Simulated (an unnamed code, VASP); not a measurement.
# Cross-check of AlCo between VASP and the unnamed code, part 2 of 2

Aim: how closely do two programs agree when they are given the same cell, functional and k mesh? The cell is taken from a series of runs on this material, whose earlier steps may have relaxed, scaled, displaced or heated it; both programs get it as it stands.

VASP 6.6.1 and the unnamed code.

So far: Starting point; VASP: zone-centre phonons, LDA.

## Step 3: unnamed code: zone-centre phonons, LDA

Level of this step: the unnamed code beside VASP: Kohn-Sham DFT, plane waves, LDA (unnamed code).

The unnamed code runs on its PAW soft_1 files.

The same cell, functional (in two slightly different forms), mesh and smearing now go to the unnamed code, which takes its cutoff from its data sets.

The input, input.yaml:

```yaml
crystal:
  lattice:
    - [2.8771342193, 0.0, 0.0]
    - [0.0, 2.8771342193, 0.0]
    - [0.0, 0.0, 2.7350171331]
  atoms:
    - { symbol: Al, position: [0.0, 0.0, 0.0] }
    - { symbol: Co, position: [0.5, 0.5, 0.5] }
kpoints:
  mp_grid: { grid: [16, 16, 16] }
hamiltonian:
  xc: lda
  pseudopotentials: { kind: paw, paw: { folder: soft_1 }, xc_functional: pbe }
scf:
  occupations: { method: methfessel_paxton, width: 0.2 }
output:
  eigenvalues: true
phonons:
  method: dfpt
```

Started as:

```
$ dft run input.yaml --threads 4 --pin off --max-ram 10240MiB --backend cpu --events-out ev --progress --plain --runs-dir out
```

Numbers of over 12 decimals in the logs are rounded to 6 here.

The log of the run:

```text
zone centre: on kpoints.mp_grid the ground state, and the responses unless they are solved on pairs of k-points, stand on 729 of the mesh's 4096 k-points, reduced under 8 symmetry operations, with k and −k counted as one. Each operation leaves every solved displacement unchanged or reverses it
Engine: dft, x86_64-unknown-linux-gnu
Pseudopotentials: kind: paw
Pseudopotential: Al, paw, valence charge 3, recommended cutoff 420 eV (normal), soft_1/Al.paw
Pseudopotential: Co, paw, valence charge 17, recommended cutoff 420 eV (normal), soft_1/Co.paw
Functional definition: SPW92
  exchange = slater_x
  correlation = pw_c
Crystal: 2 atoms, lattice volume = 22.640 Å³
Basis set: ecut = 420 eV, 461 PW (Γ), exchange–correlation on 40×40×40 points (8 copies of the dense FFT grid, shifted against one another)
Bands: 14, of which v1, the nominal top of the filled ones, is band 10 counted from 1 (9 counted from 0)
Symmetry: 16 space group operations
k-points: 729 of 4096 (irreducible under 8 space group operations)
Non-local potential: Al, projectors of the file, l = 0: 2, l = 1: 2, l = 2: 1
Non-local potential: Co, projectors of the file, l = 0: 3, l = 1: 2, l = 2: 3, l = 3: 1
PAW form: soft (Blöchl's): semilocal exchange-correlation on the pseudo side does not see the compensation charge
PAW frozen core: Al, regenerated for the run's functional, and the local potential with it (the file was generated under x = pbe(κ = 0.804, μ = 0.219515), c = pbe(β = 0.066725))
PAW frozen core: Co, regenerated for the run's functional, and the local potential with it (the file was generated under x = pbe(κ = 0.804, μ = 0.219515), c = pbe(β = 0.066725))
PAW one-centre angular grid: Al, 110 points (default); XC on 64 Gauss nodes
PAW one-centre angular grid: Co, 590 points (default); XC on 64 Gauss nodes
Initial density: superposition of atomic densities (chi_scale 0.1, normalization cell, long waves kept (reshape's long-wave potential 0.00 eV rms))
Initial wavefunctions: pseudopotential atomic-orbital guess
Functional: x = slater, c = lda
SCF iter   1: F=—  HF=-5577.229211 eV  |F-HF|=—  |Δ(HF+E_count)|=         —  Δρ=7.69e-2  dr2=1.20e0  ethr=3.10e-3  ⟨swp⟩=4.0  Hψ=46441  notcnv=0
preconditioner: auto → none  [metal: Δε(μ)=0.003 eV  Ē_g=8.652 eV  σ=0.200 eV  W_gap=0.01  n_scr=6 (ndim 8)  ℏωp=27.0 eV  f_vac=0.000  D(μ)=1.04/eV (n_scr^D=6)  sad-step TF]
SCF iter   2: F=—  HF=-5577.191530 eV  |F-HF|=—  |Δ(HF+E_count)|=   3.77e-2  S|Δr|=    0.00e0  Δρ=8.29e-2  dr2=1.39e0  ethr=3.10e-3  ⟨swp⟩=1.0  Hψ=16039  notcnv=0
SCF iter   3: F=—  HF=-5576.967217 eV  |F-HF|=—  |Δ(HF+E_count)|=   2.24e-1  S|Δr|=    0.00e0  Δρ=1.36e-2  dr2=3.79e-2  ethr=3.10e-3  ⟨swp⟩=2.6  Hψ=16545  notcnv=0
SCF iter   4: F=—  HF=-5576.958206 eV  |F-HF|=—  |Δ(HF+E_count)|=   9.01e-3  S|Δr|=    0.00e0  Δρ=7.20e-4  dr2=4.12e-5  ethr=1.89e-4  ⟨swp⟩=1.1  Hψ=15829  notcnv=0  defer=17
SCF iter   5: F=—  HF=-5576.958220 eV  |F-HF|=—  |Δ(HF+E_count)|=   1.41e-5  S|Δr|=    0.00e0  Δρ=2.60e-4  dr2=7.94e-6  ethr=2.06e-7  ⟨swp⟩=2.0  Hψ=17698  notcnv=0  defer=17
SCF iter   6: F=—  HF=-5576.958214 eV  |F-HF|=—  |Δ(HF+E_count)|=   6.63e-6  S|Δr|=    0.00e0  Δρ=2.45e-5  dr2=3.60e-8  ethr=3.97e-8  ⟨swp⟩=2.4  Hψ=14202  notcnv=0  defer=17
SCF iter   7: F=—  HF=-5576.958212 eV  |F-HF|=—  |Δ(HF+E_count)|=   1.42e-6  S|Δr|=    0.00e0  Δρ=5.49e-6  dr2=6.10e-9  ethr=1.80e-10  ⟨swp⟩=2.1  Hψ=17322  notcnv=0  defer=17
SCF iter   8: F=—  HF=-5576.958212 eV  |F-HF|=—  |Δ(HF+E_count)|=  8.87e-10  S|Δr|=    0.00e0  Δρ=8.51e-7  dr2=1.26e-10  ethr=3.05e-11  ⟨swp⟩=1.0  Hψ=10240  notcnv=0  defer=17
SCF iter   9: F=-5576.958212 eV  HF=-5576.958212 eV  |F-HF|=0.00e0  |Δ(HF+E_count)|=  1.09e-11  S|Δr|=    0.00e0  Δρ=5.16e-8  dr2=1.31e-13  ethr=1.00e-12  ⟨swp⟩=5.2  Hψ=41707  notcnv=0
SCF 1 converged in 9 iterations: F = -5576.958212 eV  dr2 = 1.31e-13
  greatest PAW one-centre occupation: 1.001 electrons in one spin orbital (limit 2), on the Co atom at site 1 (counted from 0), in its partial waves of l = 1
DFPT response loops at Γ: preconditioner auto → Kerker (q_TF=auto, 2.672 Å⁻¹) (partly filled bands, converged f_vac=0.000); β = 1.00, the filter's whole step (`scf.mixing.beta` (0.50) is not read by the response loops under this deck's `scf.mixing.preconditioner`; to damp them name `kerker` or `kerker_dos`, under which they read `scf.mixing.beta`, and type it under 1.00, their step now; both keys bind the ground state too); Broyden in place of MSR1
SCF converged after 9 iterations
Stability not checked: this state was not tested for a lower state beside it, because cold or Methfessel-Paxton smearing, or corrected tetrahedra, fill the levels in a way that the test cannot read (fill_not_monotonic; see scf.lower_state_search)
Free energy (F): -5576.958212 eV
Harris-Foulkes:  -5576.958212 eV  (|F-HF|=0.00e0)
Internal energy: -5576.956887 eV  (E = F + TS)
E sigma→0 (E₀):  -5576.957881 eV
Entropy (-TS):   -0.001325 eV (-0.662 meV/atom)
Fermi energy:    14.471566 eV
Step filling:    the computed levels leave a gap of 0.0000 eV = 0.0 smearing widths at the electron count; against every level under it full and every level over it empty, smearing changes F+E_penalty+E_count by -0.226 meV and its σ→0 estimate by +0.105 meV
--- Per-component energies (eV) ---
  E_band       = -279.967663
  E_kinetic    = 323.267074
  E_local      = -3473.287331  (includes V_loc(G=0)·N_el)
  E_nonlocal   = 453.341169
  E_hartree    = 1568.474455
  E_xc         = -131.755525
  E_vxc        = -151.392446  (∫ρ·V_xc dr)
  E_paw        = -1958.704689  (= ΣΔE_a)
  E_vpaw       = -568.844994  (= ΣTr[D̂ρ^β])
  E_aug_tail   = -0.000039  (compensation charges beyond the density's cutoff)
  E_ewald      = -2358.765970
  E_core_change = 0.473968  (= ΣΔE_core)
  E_smearing   = -0.001325  (= −TS)
  E_closure    = -0.000000  (closes the sum)
  Σ components = -5576.958212   (vs F -5576.958212, Δ=0.00e0)
--- Band table (eV; the first three rows and the last of 729) ---
  k-point 0: bands = [... 6 lower, 11.4636, 13.5558, 13.7771, 13.7771, 19.9363, 19.9363, 21.8383, 23.2138]
  k-point 1: bands = [... 6 lower, 11.4701, 13.5618, 13.7239, 13.7239, 20.0526, 20.0526, 20.8498, 23.2081]
  k-point 2: bands = [... 6 lower, 11.4741, 13.5790, 13.5795, 13.5795, 19.3327, 20.3867, 20.3867, 23.1909]
  k-point 728: bands = [... 6 lower, 10.5136, 14.1944, 14.3903, 16.8559, 16.8559, 17.0448, 18.7406, 19.6485]
--- Phonons (Γ-DFPT): 4 representative perturbations + reference, on 729 of 4096 k-points (Σ response iterations 12) ---
  k mesh reduced under 8 symmetry operations, with k and −k counted as one. Each operation leaves every solved displacement unchanged or reverses it
  ASR residual: 2.004e-5 → 0.000e0 eV/Å²; symmetrization residual: 1.672e-6 eV/Å²
  ASR residual per site (eV/Å²): 2.00e-5 1.20e-6
  Γ frequencies (cm⁻¹): 0.00 0.00 0.00 320.69 320.69 321.48
  non-analytic LO–TO correction: not included (Born effective charges unavailable; polar crystals: no LO–TO splitting at Γ)
```

It took 87 s on 4 threads of AMD EPYC (Zen 3), shared host; peak memory 0.98 GiB.

In the SCF lines HF is the Harris–Foulkes energy and dr2 the Hartree energy of the density residual, in eV; the loop may stop once dr2 is under the threshold and the program's other checks hold. Hψ counts applications of the Hamiltonian.

## Step 4: Side by side

Known differences besides the potentials themselves: the data sets hold 20 valence electrons in the unnamed code (on its PAW soft_1 files) and 12 in VASP; the cutoff is 420 eV in the unnamed code and 600 eV in VASP; VASP's log shows a relativistic correction to its local exchange, the unnamed code's none. Total energies have different zeros and are not compared.

The two programs side by side:

```csv
quantity,unnamed code,VASP,difference
optical mode 1 to 2 (cm⁻¹),320.7,322.6,-0.59 %
optical mode 3 (cm⁻¹),321.5,323.0,-0.47 %
```

Modes are paired by rising frequency, not by their patterns, so a pair may set unlike modes beside each other; they are those without the splitting of longitudinal modes.

## Step 5: Outcome

| Property | Result |
| --- | --- |
| r.m.s. difference of the optical zone-centre modes, each program's sorted by frequency (zone-centre phonons, LDA) | 1.8 cm⁻¹ |
| difference in optical mode 1 to 2 (zone-centre phonons, LDA) | -0.6 % |

The r.m.s. difference of the optical zone-centre modes, each program's sorted by frequency is 1.8 cm⁻¹ (zone-centre phonons, LDA). The data sets hold unlike numbers of valence electrons (20 in the unnamed code and 12 in VASP), so part of the differences may come from the potentials. Among the rows given in per cent, the largest difference of the zone-centre phonons, LDA pair is in optical mode 1 to 2, -0.6 %. How closely two codes agree says nothing of how well the functional describes the real material.

[Lines on the potential files, build, host, timing and source positions are cut from VASP's logs without a mark.]

[Logs are printed without paths, hosts, clocks, repeated set-up lines and the standing remarks that a program may print on its own settings, such as how far it seeks lower states.]

[Hosts, paths, dates, database ids (printed as entryN), source tags and the programs' standing remarks are cut or masked in the printed files.]

[VASP runs that did not converge can be left out without a line of their own.]
